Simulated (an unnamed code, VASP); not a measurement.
## Mn3GaC in two plane-wave programs

One calculation is typed for both programs; each brings its own data sets and cutoff. How far apart do they land? The cell comes out of the VASP series on this material, whose earlier steps may have relaxed, scaled or displaced it; both programs get it as it stands.

Calculated with the unnamed code; plane waves, with VASP 6.6.1 beside it; relaxation of cell and atoms at PBE.

## (1) Set-up

The structure is tetragonal, space group P4/mmm (No. 123). The conventional cell has a = 3.816 Å, b = 3.816 Å, c = 3.866 Å, α = 90.00°, β = 90.00°, γ = 90.00°. Ga has 12 Mn at 2.70 to 2.72 Å nearest. Nearest to Mn lie 2 C at 1.91 Å and 8 Mn at 2.70 to 2.72 Å and 4 Ga at 2.72 Å. Nearest to Mn lie 2 C at 1.93 Å and 4 Ga at 2.70 Å and 8 Mn at 2.72 Å. Nearest to C lie 6 Mn at 1.91 to 1.93 Å. Farther neighbours are not listed.

Structure file:

```cif
data_structure
_symmetry_space_group_name_H-M 'P4/mmm'
_symmetry_Int_Tables_number 123
_cell_length_a 3.8158
_cell_length_b 3.8158
_cell_length_c 3.8657
_cell_angle_alpha 90.000
_cell_angle_beta 90.000
_cell_angle_gamma 90.000
_cell_volume 56.29
loop_
_atom_site_label
_atom_site_type_symbol
_atom_site_symmetry_multiplicity
_atom_site_Wyckoff_symbol
_atom_site_fract_x
_atom_site_fract_y
_atom_site_fract_z
_atom_site_occupancy
Ga1 Ga 1 a 0.00000 0.00000 0.00000 1
Mn1 Mn 2 e 0.50000 0.00000 0.50000 1
Mn2 Mn 1 c 0.50000 0.50000 0.00000 1
C1 C 1 d 0.50000 0.50000 0.50000 1
```

## (2) VASP: relaxation of cell and atoms, PBE

The relaxed volume is the usual yardstick between codes: its relative difference is about their pressure difference at one cell divided by the bulk modulus.

Lines of VASP's logs that name or quote its potential files are left out.

INCAR

```
SYSTEM = Mn3GaC
PREC = Accurate
ENCUT = 520
EDIFF = 1E-06
NELM = 100
ISMEAR = 1
SIGMA = 0.15
LREAL = .FALSE.
ALGO = Normal
GGA = PE
NBANDS = 37
ISPIN = 2
MAGMOM = 0 4 -4 4 0
LMAXMIX = 4
LORBIT = 11
LWAVE = .FALSE.
LCHARG = .FALSE.
KPAR = 4
IBRION = 2
NSW = 50
ISIF = 3
EDIFFG = -0.004
```

POSCAR

```
Mn3GaC
1.0
    3.8158351676      0.0000000000      0.0000000000
    0.0000000000      3.8656965333      0.0000000000
    0.0000000000      0.0000000000      3.8158351676
Ga Mn C
1 3 1
Direct
    0.0000000000      0.0000000000      0.0000000000
    0.5000000000      0.5000000000      0.0000000000
    0.5000000000      0.0000000000      0.5000000000
    0.0000000000      0.5000000000      0.5000000000
    0.5000000000      0.5000000000      0.5000000000
```

KPOINTS

```
Automatic mesh
0
Gamma
8 8 8
0 0 0
```

Potentials, in the order of the species: Ga_d, Mn_pv and C (PBE family, release 64).

Run with:

```sh
$ mpirun -np 4 vasp_std
```

Numbers of over 12 decimals in the logs are rounded to 6 here.

Log:

```text
[banner, memory and clock lines left out]
running    4 mpi-ranks, on    1 nodes
 distrk:  each k-point on    1 cores,    4 groups
 distr:  one band on    1 cores,    1 groups

 POSCAR found type information on POSCAR GaMnC
 POSCAR found :  3 types and       5 ions
 LDA part: xc-table for (Slater+PW92), standard interpolation
 POSCAR, INCAR and KPOINTS ok, starting setup
 FFT: planning ... GRIDC
 FFT: planning ... GRID_SOFT
 FFT: planning ... GRID
 WAVECAR not read
 entering main loop
       N       E                     dE             d eps       ncg     rms          rms(c)
DAV:   1     0.620501636430E+03    0.62050E+03   -0.30873E+04 12302   0.243E+03
DAV:   2     0.199363970049E+02   -0.60057E+03   -0.57938E+03 11115   0.599E+02
DAV:   3    -0.434683916040E+02   -0.63405E+02   -0.61222E+02 12145   0.185E+02
DAV:   4    -0.463152483920E+02   -0.28469E+01   -0.28188E+01 12566   0.392E+01
DAV:   5    -0.463988265692E+02   -0.83578E-01   -0.83538E-01 13162   0.676E+00    0.362E+01
DAV:   6    -0.412123297425E+02    0.51865E+01   -0.71024E+01 13418   0.670E+01    0.174E+01
DAV:   7    -0.402542022561E+02    0.95813E+00   -0.18980E+01 11822   0.392E+01    0.135E+01
DAV:   8    -0.398868241778E+02    0.36738E+00   -0.65733E+00 12514   0.204E+01    0.898E+00
DAV:   9    -0.396045729210E+02    0.28225E+00   -0.10930E+00 12175   0.785E+00    0.268E+00
DAV:  10    -0.395796381729E+02    0.24935E-01   -0.18883E-01 11930   0.325E+00    0.976E-01
DAV:  11    -0.395759976008E+02    0.36406E-02   -0.14404E-02 12611   0.985E-01    0.439E-01
DAV:  12    -0.395759700360E+02    0.27565E-04   -0.22236E-03 13127   0.327E-01    0.157E-01
DAV:  13    -0.395760542793E+02   -0.84243E-04   -0.33421E-04 14661   0.132E-01    0.824E-02
DAV:  14    -0.395760703002E+02   -0.16021E-04   -0.11565E-04 13292   0.593E-02    0.271E-02
DAV:  15    -0.395760710430E+02   -0.74280E-06   -0.97659E-06 10903   0.252E-02
   1 F= -.39576071E+02 E0= -.39577109E+02  d E =-.395761E+02  mag=     0.6186
 curvature:   0.00 expect dE= 0.000E+00 dE for cont linesearch  0.000E+00
 trial: gam= 0.00000 g(F)=  0.000E+00 g(S)=  0.288E-05 ort = 0.000E+00 (trialstep = 0.100E+01)
 search vector abs. value=  0.288E-05
 reached required accuracy - stopping structural energy minimisation
```

Hardware: 4 MPI ranks of Intel Xeon 6975P-C (Granite Rapids), shared host.

OUTCAR, selected parts (step 2):

```text
ion  position               nearest neighbor table
   1  0.000  0.000  0.000-   3 2.70   3 2.70   3 2.70   3 2.70   4 2.72   2 2.72   4 2.72   4 2.72
                             2 2.72   4 2.72   2 2.72   2 2.72
   2  0.500  0.500  0.000-   5 1.91   5 1.91   4 2.70   4 2.70   4 2.70   4 2.70   3 2.72   1 2.72
                             3 2.72   3 2.72   1 2.72   3 2.72   1 2.72   1 2.72
   3  0.500  0.000  0.500-   5 1.93   5 1.93   1 2.70   1 2.70   1 2.70   1 2.70   2 2.72   4 2.72
                             2 2.72   2 2.72   4 2.72   4 2.72   2 2.72   4 2.72
   4  0.000  0.500  0.500-   5 1.91   5 1.91   2 2.70   2 2.70   2 2.70   2 2.70   1 2.72   3 2.72
                             1 2.72   1 2.72   3 2.72   1 2.72   3 2.72   3 2.72
   5  0.500  0.500  0.500-   2 1.91   4 1.91   2 1.91   4 1.91   3 1.93   3 1.93

  LATTYP: Found a simple tetragonal cell.
 ALAT       =     3.8158351676
 C/A-ratio  =     1.0130669601

 Subroutine GETGRP returns: Found 16 space group operations
 (whereof 16 operations were pure point group operations)

The static configuration has the point symmetry D_4h.

 Found     75 irreducible k-points:

   k-points           NKPTS =     75   k-points in BZ     NKDIM =     75   number of bands    NBANDS=     37

   dimension x,y,z NGX =    28 NGY =   30 NGZ =   28
   dimension x,y,z NGXF=    56 NGYF=   60 NGZF=   56

   ENCUT  =  520.0 eV  38.22 Ry    6.18 a.u.   7.09  7.19  7.09*2*pi/ulx,y,z

   NELECT =      56.0000    total number of electrons

 k-points in reciprocal lattice and weights: Automatic mesh
   0.00000000  0.00000000  0.00000000       0.002
   0.12500000  0.00000000  0.00000000       0.008
   0.25000000  0.00000000  0.00000000       0.008
   0.37500000  0.00000000  0.00000000       0.008
   0.50000000  0.00000000  0.00000000       0.004
   0.00000000  0.12500000  0.00000000       0.004
   0.12500000  0.12500000  0.00000000       0.016
   0.25000000  0.12500000  0.00000000       0.016
   0.37500000  0.12500000  0.00000000       0.016
[...]
0.50000000  0.37500000  0.50000000       0.004
   0.50000000  0.50000000  0.50000000       0.002

 average (electrostatic) potential at core
       1 -61.2188       2 -65.8200       3 -65.8277       4 -65.8200       5 -45.9390

 E-fermi :   8.9357

 spin component 1
 k-point     1 :       0.0000    0.0000    0.0000
  band No.  band energies     occupation
    ...
     23       5.9863      1.00000
     24       6.4359      1.00000
     25       7.9406      1.00000
     26       7.9406      1.00000
     27       8.3393      1.00000
     28       9.2078     -0.01390
     29       9.6141     -0.00000
     30       9.7515     -0.00000
     31       9.9517     -0.00000
     32      10.3988     -0.00000
    ...

 k-point     2 :       0.1250    0.0000    0.0000
  band No.  band energies     occupation
    ...
     23       6.2241      1.00000
     24       6.4537      1.00000
     25       7.8875      1.00000
     26       8.0550      1.00000
     27       8.3190      1.00000
     28       9.2266     -0.00968
     29       9.5694     -0.00000
     30       9.7380     -0.00000
     31       9.9362     -0.00000
     32      10.3711     -0.00000
    ...

 k-point     3 :       0.2500    0.0000    0.0000
  band No.  band energies     occupation
    ...
     23       6.3764      1.00000
     24       6.3963      1.00000
     25       7.7474      1.00000
     26       8.0870      1.00000
     27       8.3869      1.00000
     28       9.1688     -0.02517
     29       9.2934     -0.00191
     30       9.8654     -0.00000
     31      10.0021     -0.00000
     32      10.2974     -0.00000
    ...

 k-point     4 :       0.3750    0.0000    0.0000
  band No.  band energies     occupation
    ...
     23       6.4229      1.00000
     24       6.6977      1.00000
     25       7.5828      1.00000
     26       7.8542      1.00000
     27       8.7644      1.03427
     28       9.0947     -0.03032
     29       9.1334     -0.03427
     30       9.7475     -0.00000
     31      10.2050     -0.00000
     32      10.2935     -0.00000
    ...

 k-point     5 :       0.5000    0.0000    0.0000
  band No.  band energies     occupation
    ...
     23       6.4280      1.00000
     24       6.8795      1.00000
     25       7.5031      1.00000
     26       7.7464      1.00000
     27       8.9347      0.50518
     28       9.0270      0.07615
     29       9.1263     -0.03515
     30       9.6912     -0.00000
     31      10.1558     -0.00000
     32      10.3808     -0.00000
    ...

 k-point     6 :       0.0000    0.1250    0.0000
  band No.  band energies     occupation
    ...
     24       6.5674      1.00000
     25       7.9363      1.00000
     26       7.9363      1.00000
     27       8.3414      1.00000
     28       8.7702      1.03279
     29       9.6143     -0.00000
     30       9.7152     -0.00000
     31       9.8321     -0.00000
     32      10.5142     -0.00000
     33      10.5142     -0.00000
    ...

  Total        0.0038174      0.0164097      0.0038174     -0.0000000      0.0000000      0.0000000
  in kB        0.1086607      0.4670943      0.1086607     -0.0000000      0.0000000      0.0000000
  external PRESSURE =       0.2281386 kB  Pullay stress =       0.0000000 kB

  energy-cutoff  :      520.00
  volume of cell :       56.29
      direct lattice vectors                 reciprocal lattice vectors
     3.815835168  0.000000000  0.000000000     0.262065827  0.000000000  0.000000000
     0.000000000  3.865696533  0.000000000     0.000000000  0.258685593  0.000000000
     0.000000000  0.000000000  3.815835168     0.000000000  0.000000000  0.262065827

 POSITION                                       TOTAL-FORCE (eV/Angst)
 -----------------------------------------------------------------------------------
      0.00000      0.00000      0.00000         0.000000      0.000000      0.000000
      1.90792      1.93285      0.00000         0.000000      0.000000      0.000000
      1.90792      0.00000      1.90792         0.000000      0.000000      0.000000
      0.00000      1.93285      1.90792         0.000000      0.000000      0.000000
      1.90792      1.93285      1.90792         0.000000      0.000000      0.000000
 -----------------------------------------------------------------------------------
    total drift:                                0.000000      0.000000      0.000000

  FREE ENERGIE OF THE ION-ELECTRON SYSTEM (eV)
  ---------------------------------------------------
  free  energy   TOTEN  =       -39.5760710430 eV

  energy  without entropy=      -39.5791863392  energy(sigma->0) =      -39.57710948

 reached required accuracy - stopping structural energy minimisation

 total charge
# of ion       s       p       d       tot
------------------------------------------
    1        0.865   0.811   9.999  11.675
    2        0.323   6.383   5.216  11.922
    3        0.320   6.374   5.176  11.871
    4        0.323   6.383   5.216  11.922
    5        0.903   1.605   0.000   2.508
--------------------------------------------------
tot          2.734  21.556  25.608  49.899

 magnetization (x)
# of ion       s       p       d       tot
------------------------------------------
    1       -0.008  -0.027   0.003  -0.032
    2        0.016   0.015   1.431   1.462
    3       -0.029  -0.030  -2.190  -2.249
    4        0.016   0.015   1.431   1.462
    5       -0.003  -0.018   0.000  -0.021
--------------------------------------------------
tot         -0.009  -0.044   0.675   0.621

[... 6 further parts left out ...]
```

CONTCAR:

```
Mn3GaC
   1.00000000000000
     3.8158351676000000    0.0000000000000000    0.0000000000000000
     0.0000000000000000    3.8656965333000000    0.0000000000000000
     0.0000000000000000    0.0000000000000000    3.8158351676000000
  Ga              Mn              C
     1     3     1
Direct
     0.0000000000000000    0.0000000000000000    0.0000000000000000
     0.5000000000000000    0.5000000000000000    0.0000000000000000
     0.5000000000000000    0.0000000000000000    0.5000000000000000
     0.0000000000000000    0.5000000000000000    0.5000000000000000
     0.5000000000000000    0.5000000000000000    0.5000000000000000
```

The magnetic state follows from one typed start and may not be the lowest. LASPH is off, so gradient terms of the non-spherical density inside the spheres are left out; for open d or f shells this can shift gaps and moments. The run keeps the 16 symmetry operations of its start, so it cannot find a distortion of lower symmetry.

(Continued in part 2 of 2.)

[Lines on the potential files, build, host, timing and source positions are cut from VASP's logs without a mark.]

[Logs are printed without paths, hosts, clocks, repeated set-up lines and the standing remarks that a program may print on its own settings, such as how far it seeks lower states.]

[Hosts, paths, dates, database ids (printed as entryN), source tags and the programs' standing remarks are cut or masked in the printed files.]
